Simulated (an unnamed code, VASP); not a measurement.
# Cross-check of TiSe2 between VASP and the unnamed code

One calculation is typed for both programs; each brings its own data sets. How far apart do they land? The two relaxations start from unlike cells of this crystal (the structure described is the unnamed code's start), so only their ends are compared.

Main program and level: unnamed code; plane waves, with VASP 6.6.1 beside it; LDA.

## (1) The starting structure

It takes space group P-3m1 (No. 164, trigonal). The conventional cell has a = 3.542 Å, b = 3.542 Å, c = 6.719 Å, α = 90.00°, β = 90.00°, γ = 120.00°. Nearest to Ti lie 6 Se at 2.56 Å. Se has 3 Ti at 2.56 Å nearest. Farther neighbours and most contacts between anions are not listed.

## (2) VASP: relaxation of cell and atoms, LDA

The relaxed volume is the usual yardstick between codes: in a stiff, nearly cubic crystal its relative difference is about their pressure difference at one cell divided by the bulk modulus.

Lines of VASP's logs that name or quote its potential files are left out.

Input file INCAR:

```
SYSTEM = TiSe2
PREC = Accurate
ENCUT = 500
EDIFF = 1E-07
NELM = 120
ISMEAR = 1
SIGMA = 0.2
LREAL = .FALSE.
ALGO = Normal
GGA = PW92
NBANDS = 18
LASPH = .TRUE.
LORBIT = 11
LWAVE = .FALSE.
LCHARG = .FALSE.
ISIF = 3
IBRION = 2
NSW = 80
EDIFFG = -0.005
GGA_COMPAT = .FALSE.
NELMIN = 4
KPAR = 2
```

Input file POSCAR:

```
TiSe2
1.0
    3.4451893687      0.0000000000      0.0000000000
   -1.7225946843      2.9836215942      0.0000000000
    0.0000000000      0.0000000000      5.7849593337
Ti Se
1 2
Direct
    0.0000000000      0.0000000000      0.0000000000
    0.3333333333      0.6666666667      0.2653524732
    0.6666666667      0.3333333333      0.7346475268
```

Input file KPOINTS:

```
Automatic mesh
0
Gamma
9 9 4
0 0 0
```

PAW data sets: Ti_sv and Se (LDA family, release 64).

Started as:

```
> mpirun -np 2 vasp_std
```

Numbers of over 12 decimals in the logs are rounded to 6 here.

The program printed:

```text
[banner, memory and clock lines left out]
running    2 mpi-ranks, on    1 nodes
 distrk:  each k-point on    1 cores,    2 groups
 distr:  one band on    1 cores,    1 groups

 POSCAR found type information on POSCAR TiSe
 POSCAR found :  2 types and       3 ions
|                                                                             |
|               ----> ADVICE to this user running VASP <----                  |
|                                                                             |
|     You enforced a specific xc type in the INCAR file but a different       |
|     [... a line on the potential file left out ...]
|     I HOPE YOU KNOW WHAT YOU ARE DOING!                                     |
|                                                                             |

 LDA part: xc-table for (Slater(with rela. corr.)+PW92), standard interpolation
 POSCAR, INCAR and KPOINTS ok, starting setup
 FFT: planning ... GRIDC
 FFT: planning ... GRID_SOFT
 FFT: planning ... GRID
 WAVECAR not read
 entering main loop
       N       E                     dE             d eps       ncg     rms          rms(c)
DAV:   1     0.196100828334E+03    0.19610E+03   -0.11339E+04  1548   0.128E+03
DAV:   2    -0.380879845297E+01   -0.19991E+03   -0.19463E+03  1640   0.336E+02
DAV:   3    -0.223111887657E+02   -0.18502E+02   -0.17963E+02  2218   0.949E+01
DAV:   4    -0.230094339820E+02   -0.69825E+00   -0.69663E+00  1996   0.173E+01
DAV:   5    -0.230337675174E+02   -0.24334E-01   -0.24327E-01  2228   0.285E+00    0.126E+01
DAV:   6    -0.219182242477E+02    0.11155E+01   -0.32632E+01  1762   0.428E+01    0.106E+01
DAV:   7    -0.205679184929E+02    0.13503E+01   -0.20362E+01  1940   0.312E+01    0.482E+00
DAV:   8    -0.203619131863E+02    0.20601E+00   -0.22434E+00  1752   0.117E+01    0.162E+00
DAV:   9    -0.203323816466E+02    0.29532E-01   -0.20690E-01  1774   0.370E+00    0.460E-01
DAV:  10    -0.203321280934E+02    0.25355E-03   -0.16323E-02  1934   0.107E+00    0.203E-01
DAV:  11    -0.203323978353E+02   -0.26974E-03   -0.69117E-03  2306   0.562E-01    0.162E-01
DAV:  12    -0.203320034431E+02    0.39439E-03   -0.20097E-03  2060   0.305E-01    0.289E-02
DAV:  13    -0.203320113496E+02   -0.79066E-05   -0.36158E-05  1768   0.538E-02    0.179E-02
DAV:  14    -0.203320057302E+02    0.56194E-05   -0.28908E-05  2266   0.377E-02    0.404E-03
DAV:  15    -0.203320057439E+02   -0.13630E-07   -0.80153E-07  1740   0.573E-03
   1 F= -.20332006E+02 E0= -.20332032E+02  d E =-.203320E+02
[...]
2 F= -.20332010E+02 E0= -.20332030E+02  d E =-.434240E-05
[...]
3 F= -.20332010E+02 E0= -.20332032E+02  d E =-.474380E-05
 curvature:  -0.35 expect dE=-0.284E-05 dE for cont linesearch -0.435E-07
 trial: gam= 0.67934 g(F)=  0.650E-05 g(S)=  0.169E-05 ort =-0.132E-05 (trialstep = 0.949E+00)
 search vector abs. value=  0.129E-04
 bond charge predicted
       N       E                     dE             d eps       ncg     rms          rms(c)
DAV:   1    -0.203320298648E+02   -0.19443E-04   -0.69937E-04  1586   0.217E-01    0.335E-02
DAV:   2    -0.203320326432E+02   -0.27783E-05   -0.28196E-04  1766   0.138E-01    0.266E-02
DAV:   3    -0.203320171424E+02    0.15501E-04   -0.10604E-04  1750   0.733E-02    0.771E-03
DAV:   4    -0.203320162123E+02    0.93014E-06   -0.56249E-06  1666   0.195E-02    0.269E-03
DAV:   5    -0.203320162773E+02   -0.65046E-07   -0.46319E-07  1950   0.418E-03
   4 F= -.20332016E+02 E0= -.20332032E+02  d E =-.578968E-05
 trial-energy change:   -0.000006  1 .order   -0.000006   -0.000007   -0.000005
 step:   2.7760(harm=  2.7760)  dis= 0.00147  next Energy=   -20.332021 (dE=-0.101E-04)
 reached required accuracy - stopping structural energy minimisation
```

From OUTCAR (step 2):

```text
ion  position               nearest neighbor table
   1  0.000  0.000  0.000-   2 2.51   3 2.51   3 2.51   2 2.51   3 2.51   2 2.51
   2  0.333  0.667  0.265-   1 2.51   1 2.51   1 2.51
   3  0.667  0.333  0.735-   1 2.51   1 2.51   1 2.51

  LATTYP: Found a hexagonal cell.
 ALAT       =     3.4451893687
 C/A-ratio  =     1.6791411776

 Subroutine GETGRP returns: Found 12 space group operations
 (whereof 12 operations were pure point group operations)

The static configuration has the point symmetry D_3d.

 Found     43 irreducible k-points:

   k-points           NKPTS =     43   k-points in BZ     NKDIM =     43   number of bands    NBANDS=     18

   dimension x,y,z NGX =    28 NGY =   28 NGZ =   42
   dimension x,y,z NGXF=    56 NGYF=   56 NGZF=   84

   ENCUT  =  500.0 eV  36.75 Ry    6.06 a.u.   6.28  6.28 10.55*2*pi/ulx,y,z

   NELECT =      24.0000    total number of electrons

 k-points in reciprocal lattice and weights: Automatic mesh
   0.00000000  0.00000000  0.00000000       0.003
   0.11111111  0.00000000  0.00000000       0.019
   0.22222222  0.00000000  0.00000000       0.019
   0.33333333  0.00000000  0.00000000       0.019
   0.44444444  0.00000000  0.00000000       0.019
   0.11111111  0.11111111  0.00000000       0.019
   0.22222222  0.11111111  0.00000000       0.037
   0.33333333  0.11111111  0.00000000       0.037
   0.44444444  0.11111111  0.00000000       0.019
[...]
0.33333333  0.22222222  0.50000000       0.037
   0.33333333  0.33333333  0.50000000       0.006

 average (electrostatic) potential at core
       1 -75.6436       2 -58.4954       3 -58.4954

 E-fermi :   5.6709

 k-point     1 :       0.0000    0.0000    0.0000
  band No.  band energies     occupation
    ...
      5      -8.6881      2.00000
      6      -6.9428      2.00000
      7      -0.1628      2.00000
      8       3.4195      2.00000
      9       3.4195      2.00000
     10       6.1964     -0.00128
     11       6.2228     -0.00067
     12       6.2228     -0.00067
     13       6.2605     -0.00025
     14       6.4194     -0.00000
    ...

 k-point     2 :       0.1111    0.0000    0.0000
  band No.  band energies     occupation
    ...
      7       0.0318      2.00000
      8       3.0856      2.00000
      9       3.4590      2.00000
     10       4.9837      2.00001
     11       5.5499      1.84430
     12       6.0241     -0.03155
     13       6.1918     -0.00143
     14       6.7953     -0.00000
     15       6.9381     -0.00000
     16       8.9367     -0.00000
    ...

 k-point     3 :       0.2222    0.0000    0.0000
  band No.  band energies     occupation
    ...
      8       2.3654      2.00000
      9       3.2203      2.00000
     10       3.5284      2.00000
     11       4.8829      2.00000
     12       5.1869      2.00329
     13       6.0352     -0.02722
     14       7.0916     -0.00000
     15       7.1724     -0.00000
     16       9.1676     -0.00000
     17       9.2982     -0.00000
    ...

  Total        0.0023573      0.0023573     -0.0040654      0.0000000      0.0000000     -0.0000000
  in kB        0.0635647      0.0635647     -0.1096255      0.0000000      0.0000000     -0.0000000
  external PRESSURE =       0.0058346 kB  Pullay stress =       0.0000000 kB

  energy-cutoff  :      500.00
  volume of cell :       59.42
      direct lattice vectors                 reciprocal lattice vectors
     3.444271955 -0.000000000 -0.000000000     0.290337120  0.167626210  0.000000000
    -1.722135978  2.982827091  0.000000000     0.000000000  0.335252420 -0.000000000
    -0.000000000  0.000000000  5.783367508     0.000000000 -0.000000000  0.172909641

 POSITION                                       TOTAL-FORCE (eV/Angst)
 -----------------------------------------------------------------------------------
     -1.72214      2.98283      0.00000         0.000000     -0.000000      0.000000
     -0.00000      1.98855      1.53528        -0.000000      0.000000      0.004492
      1.72214      0.99428      4.24809         0.000000     -0.000000     -0.004492
 -----------------------------------------------------------------------------------
    total drift:                               -0.000000      0.000000     -0.000000

  FREE ENERGIE OF THE ION-ELECTRON SYSTEM (eV)
  ---------------------------------------------------
  free  energy   TOTEN  =       -20.3320162773 eV

  energy  without entropy=      -20.3320619995  energy(sigma->0) =      -20.33203152

 reached required accuracy - stopping structural energy minimisation

 total charge
# of ion       s       p       d       tot
------------------------------------------
    1        2.188   6.178   1.925  10.291
    2        1.478   2.362   0.043   3.884
    3        1.478   2.362   0.043   3.884
--------------------------------------------------
tot          5.145  10.902   2.011  18.058

[... 3 further parts left out ...]
```

CONTCAR:

```
TiSe2
   1.00000000000000
     3.4442719552456427   -0.0000000000000154   -0.0000000000000000
    -1.7221359775728480    2.9828270907788017    0.0000000000000000
    -0.0000000000000000    0.0000000000000000    5.7833675083840479
  Ti              Se
     1     2
Direct
     0.0000000000000000    1.0000000000000000    0.0000000000000000
     0.3333333332999970    0.6666666667000030    0.2654643030950027
     0.6666666667000030    0.3333333332999970    0.7345356969049974
```

This run has no spin polarisation, so a moment on Ti, if there is one, isn't seen. The k-mesh is coarse for a metal.

[end of part 1 of 2]

[Lines on the potential files, build, host, timing and source positions are cut from VASP's logs without a mark.]

[Logs are printed without paths, hosts, clocks, repeated set-up lines and the standing remarks that a program may print on its own settings, such as how far it seeks lower states.]

[Hosts, paths, dates, database ids (printed as entryN), source tags and the programs' standing remarks are cut or masked in the printed files.]

[VASP runs that did not converge can be left out without a line of their own.]
